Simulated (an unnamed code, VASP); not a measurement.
## Cross-check of HfO2 (P2_1/c) between VASP and the unnamed code

One calculation is typed for both programs; each brings its own data sets. How far apart do they land? The cell is taken from a series of runs on this material, whose earlier steps may have relaxed, scaled, displaced or heated it; both programs get it as it stands.

Calculated with the unnamed code; plane waves, with VASP 6.6.1 beside it; r2SCAN.

## Step 1: Starting point

Symmetry: P2_1/c, No. 14, monoclinic system. The conventional cell has a = 5.115 Å, b = 5.181 Å, c = 5.297 Å, α = 90.00°, β = 99.46°, γ = 90.00°. Nearest to Hf lie 7 O at 2.04 to 2.25 Å. Nearest to O lie 4 Hf at 2.14 to 2.25 Å. Nearest to O lie 3 Hf at 2.04 to 2.14 Å. Farther neighbours and most contacts between anions are not listed.

## Step 2: VASP: single point, r2SCAN

A single point takes one fixed geometry, so differences don't come from the geometry; what else differs is listed under the comparison.

Lines of VASP's logs that name or quote its potential files are left out.

INCAR

```
SYSTEM = HfO2
PREC = Accurate
ENCUT = 580
EDIFF = 1E-06
NELM = 120
ISMEAR = -1
SIGMA = 0.01
LREAL = .FALSE.
ALGO = Normal
METAGGA = R2SCAN
LASPH = .TRUE.
NBANDS = 56
LORBIT = 11
LWAVE = .FALSE.
LCHARG = .FALSE.
ISIF = 2
GGA_COMPAT = .FALSE.
EFERMI = MIDGAP
LMIXTAU = .TRUE.
KPAR = 2
```

POSCAR

```
HfO2
1.0
    5.1147252449      0.0000000000      0.0043909604
    0.0000000000      5.1813143374      0.0000000000
   -0.8752188019      0.0000000000      5.2238375711
Hf O
4 8
Direct
    0.2761800000      0.4581700000      0.7082600000
    0.7238200000      0.9581700000      0.7917400000
    0.7238200000      0.5418300000      0.2917400000
    0.2761800000      0.0418300000      0.2082600000
    0.4480000000      0.7423700000      0.9784200000
    0.5520000000      0.2423700000      0.5215800000
    0.5520000000      0.2576300000      0.0215800000
    0.4480000000      0.7576300000      0.4784200000
    0.0699400000      0.3334800000      0.3442600000
    0.9300600000      0.8334800000      0.1557400000
    0.9300600000      0.6665200000      0.6557400000
    0.0699400000      0.1665200000      0.8442600000
```

KPOINTS

```
Automatic mesh
0
Gamma
6 6 6
0 0 0
```

Potentials, in the order of the species: Hf_pv and O (PBE family, release 64).

Command:

```bash
mpirun -np 2 vasp_std
```

Numbers of over 12 decimals in the logs are rounded to 6 here.

Log:

```text
[banner, memory and clock lines left out]
running    2 mpi-ranks, on    1 nodes
 distrk:  each k-point on    1 cores,    2 groups
 distr:  one band on    1 cores,    1 groups

 POSCAR found type information on POSCAR HfO
 POSCAR found :  2 types and      12 ions
|                                                                             |
|               ----> ADVICE to this user running VASP <----                  |
|                                                                             |
|     You enforced a specific xc type in the INCAR file but a different       |
|     [... a line on the potential file left out ...]
|     I HOPE YOU KNOW WHAT YOU ARE DOING!                                     |
|                                                                             |

 LDA part: xc-table for (None), standard interpolation
 POSCAR, INCAR and KPOINTS ok, starting setup
 FFT: planning ... GRIDC
 FFT: planning ... GRID_SOFT
 FFT: planning ... GRID
 WAVECAR not read
 entering main loop
       N       E                     dE             d eps       ncg     rms          rms(c)
DAV:   1     0.438417406058E+03    0.43842E+03   -0.54904E+04  8968   0.176E+03
DAV:   2    -0.284202071676E+03   -0.72262E+03   -0.70012E+03 11320   0.437E+02
DAV:   3    -0.321938493049E+03   -0.37736E+02   -0.37578E+02 10432   0.894E+01
DAV:   4    -0.322470259887E+03   -0.53177E+00   -0.53070E+00 11344   0.115E+01
DAV:   5    -0.322478766824E+03   -0.85069E-02   -0.85040E-02 10704   0.136E+00    0.115E+02
DAV:   6    -0.280578650336E+03    0.41900E+02   -0.71771E+01 10448   0.348E+01    0.888E+01
DAV:   7    -0.275453335336E+03    0.51253E+01   -0.84619E+00 10752   0.151E+01    0.332E+01
DAV:   8    -0.285783168183E+03   -0.10330E+02   -0.63964E+00  9760   0.140E+01    0.113E+01
DAV:   9    -0.271777227442E+03    0.14006E+02   -0.56789E+00  9544   0.107E+01    0.116E+01
DAV:  10    -0.275051097798E+03   -0.32739E+01   -0.27115E+00  9760   0.846E+00    0.406E+00
DAV:  11    -0.275094440774E+03   -0.43343E-01   -0.41364E-02 11056   0.122E+00    0.139E+00
DAV:  12    -0.275154486753E+03   -0.60046E-01   -0.10978E-02 10160   0.630E-01    0.512E-01
DAV:  13    -0.275215411212E+03   -0.60924E-01   -0.23103E-02  9728   0.976E-01    0.989E-02
DAV:  14    -0.275208746878E+03    0.66643E-02   -0.44610E-03 10184   0.499E-01    0.290E-01
DAV:  15    -0.275214178862E+03   -0.54320E-02   -0.15424E-03  9960   0.281E-01    0.999E-02
DAV:  16    -0.275215551337E+03   -0.13725E-02   -0.53347E-04 10016   0.170E-01    0.860E-02
DAV:  17    -0.275215951235E+03   -0.39990E-03   -0.17526E-04  9872   0.939E-02    0.211E-02
DAV:  18    -0.275216074947E+03   -0.12371E-03   -0.61359E-05 10128   0.546E-02    0.450E-02
DAV:  19    -0.275216083458E+03   -0.85106E-05   -0.68261E-06 10472   0.180E-02    0.194E-02
DAV:  20    -0.275216089500E+03   -0.60418E-05   -0.73945E-07  6528   0.611E-03    0.137E-02
DAV:  21    -0.275216096630E+03   -0.71300E-05   -0.14579E-06  6760   0.841E-03    0.857E-03
DAV:  22    -0.275216096177E+03    0.45290E-06   -0.37719E-07  5912   0.473E-03
   1 F= -.27521610E+03 E0= -.27521610E+03  d E =0.000000E+00
```

From OUTCAR (step 2):

```text
ion  position               nearest neighbor table
   1  0.276  0.458  0.708-  12 2.04  11 2.05   5 2.14   9 2.14   6 2.16   8 2.24   7 2.25   3 3.31
                             4 3.42   4 3.42   2 3.44   2 3.44   3 3.46   3 3.56
   2  0.724  0.958  0.792-  11 2.04  12 2.05   6 2.14  10 2.14   5 2.16   7 2.24   8 2.25   4 3.31
                             3 3.42   3 3.42   1 3.44   1 3.44   4 3.46   4 3.56
   3  0.724  0.542  0.292-  10 2.04   9 2.05   7 2.14  11 2.14   8 2.16   6 2.24   5 2.25   1 3.31
                             2 3.42   2 3.42   4 3.44   4 3.44   1 3.46   1 3.56
   4  0.276  0.042  0.208-   9 2.04  10 2.05   8 2.14  12 2.14   7 2.16   5 2.24   6 2.25   2 3.31
                             1 3.42   1 3.42   3 3.44   3 3.44   2 3.46   2 3.56
   5  0.448  0.742  0.978-   1 2.14   2 2.16   4 2.24   3 2.25
   6  0.552  0.242  0.522-   2 2.14   1 2.16   3 2.24   4 2.25
   7  0.552  0.258  0.022-   3 2.14   4 2.16   2 2.24   1 2.25
   8  0.448  0.758  0.478-   4 2.14   3 2.16   1 2.24   2 2.25
   9  0.070  0.333  0.344-   4 2.04   3 2.05   1 2.14
  10  0.930  0.833  0.156-   3 2.04   4 2.05   2 2.14
  11  0.930  0.667  0.656-   2 2.04   1 2.05   3 2.14
  12  0.070  0.167  0.844-   1 2.04   2 2.05   4 2.14

  LATTYP: Found a simple monoclinic cell.
 ALAT       =     5.1147271297
 B/A-ratio  =     1.0130187214
 C/A-ratio  =     1.0355681771
 COS(beta)  =    -0.1643933562

 Subroutine GETGRP returns: Found  4 space group operations
 (whereof  2 operations were pure point group operations)

The static configuration has the point symmetry S_2 .
 The point group associated with its full space group is C_2h.

 Found     80 irreducible k-points:

   k-points           NKPTS =     80   k-points in BZ     NKDIM =     80   number of bands    NBANDS=     56

   dimension x,y,z NGX =    40 NGY =   42 NGZ =   42
   dimension x,y,z NGXF=    80 NGYF=   84 NGZF=   84

   ENCUT  =  580.0 eV  42.63 Ry    6.53 a.u.  10.04 10.17 10.40*2*pi/ulx,y,z

   NELECT =      88.0000    total number of electrons

 k-points in reciprocal lattice and weights: Automatic mesh
   0.00000000  0.00000000  0.00000000       0.005
   0.16666667  0.00000000  0.00000000       0.009
   0.33333333  0.00000000  0.00000000       0.009
   0.50000000  0.00000000  0.00000000       0.005
   0.00000000  0.16666667  0.00000000       0.009
   0.16666667  0.16666667  0.00000000       0.019
   0.33333333  0.16666667  0.00000000       0.019
   0.50000000  0.16666667  0.00000000       0.009
   0.00000000  0.33333333  0.00000000       0.009
[...]
0.33333333  0.50000000  0.50000000       0.009
   0.50000000  0.50000000  0.50000000       0.005

 average (electrostatic) potential at core
       1 -43.6983       2 -43.6983       3 -43.6983       4 -43.6983       5 -74.4228
       6 -74.4228       7 -74.4228       8 -74.4228       9 -74.0016      10 -74.0016
      11 -74.0016      12 -74.0016

 E-fermi :   4.9955

 k-point     1 :       0.0000    0.0000    0.0000
  band No.  band energies     occupation
    ...
     40       1.6957      2.00000
     41       2.1196      2.00000
     42       2.1417      2.00000
     43       2.4791      2.00000
     44       2.7199      2.00000
     45       7.7178      0.00000
     46       8.3173      0.00000
     47       8.3965      0.00000
     48       8.7472      0.00000
     49       8.9300      0.00000
    ...

 k-point     2 :       0.1667    0.0000    0.0000
  band No.  band energies     occupation
    ...
     40       1.7236      2.00000
     41       2.0609      2.00000
     42       2.1371      2.00000
     43       2.2050      2.00000
     44       2.6995      2.00000
     45       7.8681      0.00000
     46       7.9069      0.00000
     47       8.3555      0.00000
     48       8.6867      0.00000
     49       9.1051      0.00000
    ...

 k-point     3 :       0.3333    0.0000    0.0000
  band No.  band energies     occupation
    ...
     40       1.7700      2.00000
     41       1.9524      2.00000
     42       2.0972      2.00000
     43       2.1955      2.00000
     44       2.6569      2.00000
     45       7.4302      0.00000
     46       8.2016      0.00000
     47       8.4142      0.00000
     48       8.4427      0.00000
     49       9.0589      0.00000
    ...

  Total       -3.2034052     -3.2131020     -3.1487272      0.0000000      0.0000000     -0.1945084
  in kB      -37.0687622    -37.1809705    -36.4360463      0.0000000      0.0000000     -2.2507875
  external PRESSURE =     -36.8952597 kB  Pullay stress =       0.0000000 kB

  energy-cutoff  :      580.00
  volume of cell :      138.46
      direct lattice vectors                 reciprocal lattice vectors
     5.114725245  0.000000000  0.004390960     0.195485806  0.000000000  0.032752330
     0.000000000  5.181314337  0.000000000     0.000000000  0.193001222  0.000000000
    -0.875218802  0.000000000  5.223837571    -0.000164318  0.000000000  0.191402618

 POSITION                                       TOTAL-FORCE (eV/Angst)
 -----------------------------------------------------------------------------------
      0.79270      2.37392      3.70105        -0.076273     -0.021060     -0.065951
      3.00919      4.96458      4.13910         0.076273     -0.021060      0.065951
      3.44680      2.80739      1.52718         0.076273      0.021060      0.065951
      1.23031      0.21673      1.08913        -0.076273      0.021060     -0.065951
      1.43507      3.84645      5.11307         0.045992     -0.006781     -0.014589
      2.36683      1.25580      2.72707        -0.045992     -0.006781      0.014589
      2.80444      1.33486      0.11515        -0.045992      0.006781      0.014589
      1.87267      3.92552      2.50116         0.045992      0.006781     -0.014589
      0.05642      1.72786      1.79867         0.011488     -0.002116      0.043250
      4.62069      4.31852      0.81764        -0.011488     -0.002116     -0.043250
      4.18309      3.45345      3.42956        -0.011488      0.002116     -0.043250
     -0.38119      0.86279      4.41058         0.011488      0.002116      0.043250
 -----------------------------------------------------------------------------------
    total drift:                                0.000000      0.000000     -0.000000

  FREE ENERGIE OF THE ION-ELECTRON SYSTEM (eV)
  ---------------------------------------------------
  free  energy   TOTEN  =      -275.2160961768 eV

  energy  without entropy=     -275.2160961768  energy(sigma->0) =     -275.21609618

 total charge
# of ion       s       p       d       tot
------------------------------------------
    1        0.317   6.625   1.428   8.370
    2        0.317   6.625   1.428   8.370
    3        0.317   6.625   1.428   8.370
    4        0.317   6.625   1.428   8.370
    5        1.559   3.573   0.000   5.132
    6        1.559   3.573   0.000   5.132
    7        1.559   3.573   0.000   5.132
    8        1.559   3.573   0.000   5.132
    9        1.564   3.581   0.000   5.145
   10        1.564   3.581   0.000   5.145
   11        1.564   3.581   0.000   5.145
   12        1.564   3.581   0.000   5.145
--------------------------------------------------
tot         13.763  55.115   5.710  74.589

[... 3 further parts left out ...]
```

Harder data sets than Hf_pv exist (the GW ones), and pressures, volumes and forces can shift noticeably with them.

## Step 3: unnamed code: single point, r2SCAN

The unnamed code runs on its PAW soft_1 files.

The same cell, functional, mesh and smearing now go to the unnamed code.

input.yaml

```yaml
crystal:
  lattice:
    - [5.1147252449, 0.0, 0.0043909604]
    - [0.0, 5.1813143374, 0.0]
    - [-0.8752188019, 0.0, 5.2238375711]
  atoms:
    - { symbol: Hf, position: [0.2761773384, 0.4581728403, 0.7082614185] }
    - { symbol: Hf, position: [0.7238226616, 0.9581728403, 0.7917385815] }
    - { symbol: Hf, position: [0.7238226616, 0.5418271597, 0.2917385815] }
    - { symbol: Hf, position: [0.2761773384, 0.0418271597, 0.2082614185] }
    - { symbol: O, position: [0.4479969725, 0.7423715742, 0.9784219222] }
    - { symbol: O, position: [0.5520030275, 0.2423715742, 0.5215780778] }
    - { symbol: O, position: [0.5520030275, 0.2576284258, 0.0215780778] }
    - { symbol: O, position: [0.4479969725, 0.7576284258, 0.4784219222] }
    - { symbol: O, position: [0.0699426689, 0.3334753591, 0.3442632163] }
    - { symbol: O, position: [0.9300573311, 0.8334753591, 0.1557367837] }
    - { symbol: O, position: [0.9300573311, 0.6665246409, 0.6557367837] }
    - { symbol: O, position: [0.0699426689, 0.1665246409, 0.8442632163] }
basis:
  ecutwfc: 500
  xc_grid: 2
hamiltonian:
  xc: r2scan
  pseudopotentials: { kind: paw, paw: { folder: soft_1 } }
kpoints:
  mp_grid: { grid: [6, 6, 6] }
scf:
  occupations: { method: fermi_dirac, width: 0.01 }
  max_iter: 100
  lower_state_search: "off"
checkpoint:
  write: "../dense.run"
  compress: false
  write_wavefunctions: false
  write_every: 100000
```

Command:

```bash
dft run input.yaml --threads 32 --pin off --max-ram 131891MiB --backend cuda --events-out ev --progress --plain --runs-dir out
```

Log:

```text
Engine: dft, aarch64-unknown-linux-gnu
Pseudopotentials: kind: paw
Pseudopotential: Hf, paw, valence charge 26, recommended cutoff 500 eV (meta_gga), soft_1/Hf.paw
Pseudopotential: O, paw, valence charge 6, recommended cutoff 500 eV (meta_gga), soft_1/O.paw
Functional definition: r2SCAN
  parameter k0 = 0.174
  parameter k1 = 0.065
  parameter a1 = 4.9479
  exchange = r2scan_x(k0 = k0, k1 = k1, a1 = a1)
  correlation = r2scan_c
device memory: the entry about to start is reckoned to put 13.0 GiB on a device that reports 182.5 GiB free
GPU FFT provider: cuFFT
GPU libraries: cuBLAS 13.8.1, cuFFT 12.4.0, cuSOLVER 12.3.2
GPU matrix products: emulated (plane waves: as basis.precision tells), large ones in fixed point in workspaces of 1.00 GiB
Crystal: 12 atoms, lattice volume = 138.457 Å³
Basis set: ecut = 500 eV, 3535 PW (Γ), exchange–correlation on 80×80×80 points (8 copies of the dense FFT grid, shifted against one another)
Bands: 88, of which v1, the nominal top of the filled ones, is band 76 counted from 1 (75 counted from 0)
Symmetry: 4 space group operations
Space group: P21/c (ITA 14), of the structure as read, at distance tolerance 5.2e-5 Å
k-points: 80 of 216
Non-local potential: Hf, projectors of the file, l = 0: 3, l = 1: 2, l = 2: 2, l = 3: 3
Non-local potential: O, projectors of the file, l = 0: 2, l = 1: 2, l = 2: 1
PAW form: soft (Blöchl's): semilocal exchange-correlation on the pseudo side does not see the compensation charge
PAW frozen core: Hf, regenerated for the run's functional (the file was generated under x = pbe(κ = 0.804, μ = 0.219515), c = pbe(β = 0.066725))
PAW frozen core: O, regenerated for the run's functional (the file was generated under x = pbe(κ = 0.804, μ = 0.219515), c = pbe(β = 0.066725))
PAW one-centre angular grid: Hf, 974 points (default); XC on 224 Gauss nodes
PAW one-centre angular grid: O, 302 points (default); XC on 160 Gauss nodes
Initial density: superposition of atomic densities (chi_scale 0.1, normalization cell, long waves kept (reshape's long-wave potential 0.02 eV rms))
Initial wavefunctions: pseudopotential atomic-orbital guess
GPU buffer pool allocated for 64000 grid points (all kernels)
GPU transforms: local potential and band sums: pruned to the plane-wave sphere, on 40×40×40
Functional: x = r2scan, c = r2scan; τ floored in thin density (d = 2e-4 eV/Å³)
SCF iter   1: F=-67505.564801 eV  HF=-67509.801358 eV  |Δ(HF+E_count)|=         —  Δρ=8.88e-2  dr2=8.44e0  dr2_τ=6.45e-1  Hψ=22226
preconditioner: auto → Resta (q_TF=auto, 2.771 Å⁻¹)  ε∞=4.7  [insulator: Δε(μ)=3.752 eV  Ē_g=19.609 eV  σ=0.010 eV  W_gap=1.00  n_scr=52 (ndim 8)  ℏωp=37.9 eV  f_vac=0.008  D(μ)=0.00/eV (n_scr^D=0)  ε∞_Penn≈4.7]
SCF iter   2: F=-67508.109004 eV  HF=-67508.857997 eV  |Δ(HF+E_count)|=   9.43e-1  Δρ=4.47e-2  dr2=2.39e0  dr2_τ=1.63e-1  Hψ=15107
SCF iter   3: F=-67508.198051 eV  HF=-67508.788284 eV  |Δ(HF+E_count)|=   6.97e-2  Δρ=2.26e-2  dr2=6.13e-1  dr2_τ=6.55e-2  Hψ=12156
SCF iter   4: F=-67508.630942 eV  HF=-67508.614260 eV  |Δ(HF+E_count)|=   1.74e-1  Δρ=7.38e-3  dr2=5.51e-2  dr2_τ=3.74e-3  Hψ=13915
SCF iter   5: F=-67508.627011 eV  HF=-67508.637711 eV  |Δ(HF+E_count)|=   2.35e-2  Δρ=3.34e-3  dr2=1.46e-2  dr2_τ=2.14e-3  Hψ=13225
SCF iter   6: F=-67508.634354 eV  HF=-67508.633986 eV  |Δ(HF+E_count)|=   3.73e-3  Δρ=6.41e-4  dr2=6.88e-4  dr2_τ=6.40e-5  Hψ=12696
SCF iter   7: F=-67508.635263 eV  HF=-67508.635379 eV  |Δ(HF+E_count)|=   1.39e-3  Δρ=4.28e-4  dr2=2.26e-4  dr2_τ=1.49e-5  Hψ=13436
SCF iter   8: F=-67508.634110 eV  HF=-67508.634129 eV  |Δ(HF+E_count)|=   1.25e-3  Δρ=1.66e-4  dr2=2.71e-5  dr2_τ=3.62e-6  Hψ=12958
SCF iter   9: F=-67508.634749 eV  HF=-67508.634752 eV  |Δ(HF+E_count)|=   6.23e-4  Δρ=6.46e-5  dr2=6.01e-6  dr2_τ=5.20e-7  Hψ=11353
SCF iter  10: F=-67508.634752 eV  HF=-67508.634752 eV  |Δ(HF+E_count)|=   2.31e-7  Δρ=1.08e-5  dr2=1.44e-7  dr2_τ=1.77e-8  Hψ=11530
SCF iter  11: F=-67508.634752 eV  HF=-67508.634752 eV  |Δ(HF+E_count)|=   7.72e-8  Δρ=2.43e-6  dr2=7.70e-9  dr2_τ=2.64e-10  Hψ=14583
SCF 1 converged in 11 iterations: F = -67508.634752 eV  dr2 = 7.70e-9
  greatest PAW one-centre occupation: 0.999 electrons in one spin orbital (limit 2), on the Hf atom at site 1 (counted from 0), in its partial waves of l = 3
SCF converged after 11 iterations
Free energy (F): -67508.634752 eV
Harris-Foulkes:  -67508.634752 eV  (|F-HF|=1.12e-9)
Internal energy: -67508.634752 eV  (E = F + TS)
E sigma→0 (E₀):  -67508.634752 eV
Fermi energy:    14.892710 eV
--- Per-component energies (eV) ---
  E_band       = -281.800928
  E_kinetic    = 2982.557577
  E_local      = -29581.006839  (includes V_loc(G=0)·N_el)
  E_nonlocal   = 659.179867
  E_hartree    = 14063.595584
  E_xc         = -1578.985213
  E_vxc        = -1943.338309  (∫ρ·V_xc dr)
  E_paw        = -32213.064231  (= ΣΔE_a)
  E_vpaw       = -633.931490  (= ΣTr[D̂ρ^β])
  E_aug_tail   = 0.002523  (compensation charges beyond the density's cutoff)
  E_vtau       = 107.544837  (kinetic-family band-sum trace: ∫τ·v_τ [+ j·A + Jᵃ·Aᵃ] dr)
  E_ewald      = -21841.944708
  E_core_change = 1.030687  (= ΣΔE_core)
  E_smearing   = -0.000000  (= −TS)
  E_closure    = -0.000000  (closes the sum)
  Σ components = -67508.634752   (vs F -67508.634752, Δ=0.00e0)
```

Run time: 2.1 s. Hardware: 1 × NVIDIA GB200 with 32 threads of Arm Neoverse V2, shared host; peak memory 1.1 GiB.

Reading the cycles: dr2 is the Hartree energy of the density residual (eV), the measure of convergence; HF is the Harris–Foulkes estimate of the energy, which meets the free energy F at convergence.

## Step 4: Differences

Known differences besides the potentials themselves: VASP keeps PBE cores, the unnamed code makes them for the functional; the data sets hold 152 valence electrons in the unnamed code (on its PAW soft_1 files) and 88 in VASP; the cutoff is 500 eV in the unnamed code and 580 eV in VASP. Total energies have different zeros and are not compared.

Both answers:

| quantity | unnamed code | VASP | difference |
| --- | --- | --- | --- |
| gap on the k mesh (eV) | 4.596 | 4.551 | +0.045 |

A gap on the mesh is an upper bound, since the band edges may lie between its points; neither run holds spin-orbit coupling, which can move the band edges of a compound of Hf.

## Step 5: Summary of results

```yaml
difference_in_gap_on_the_k_mesh_single_point_r2scan: 0.045 eV
```

The difference in gap on the k mesh is 0.045 eV (single point, r2SCAN), within the 0.08 eV picked in this series as the mark of a large difference. The data sets hold unlike numbers of valence electrons (152 in the unnamed code and 88 in VASP), so part of the differences may come from the potentials. Such differences can come from data sets, numerical settings and the points named under the comparisons, not from the functional's error against experiment.

[Lines on the potential files, build, host, timing and source positions are cut from VASP's logs without a mark.]

[Logs are printed without paths, hosts, clocks, repeated set-up lines and the standing remarks that a program may print on its own settings, such as how far it seeks lower states.]

[Hosts, paths, dates, database ids (printed as entryN), source tags and the programs' standing remarks are cut or masked in the printed files.]

[VASP runs that did not converge can be left out without a line of their own.]
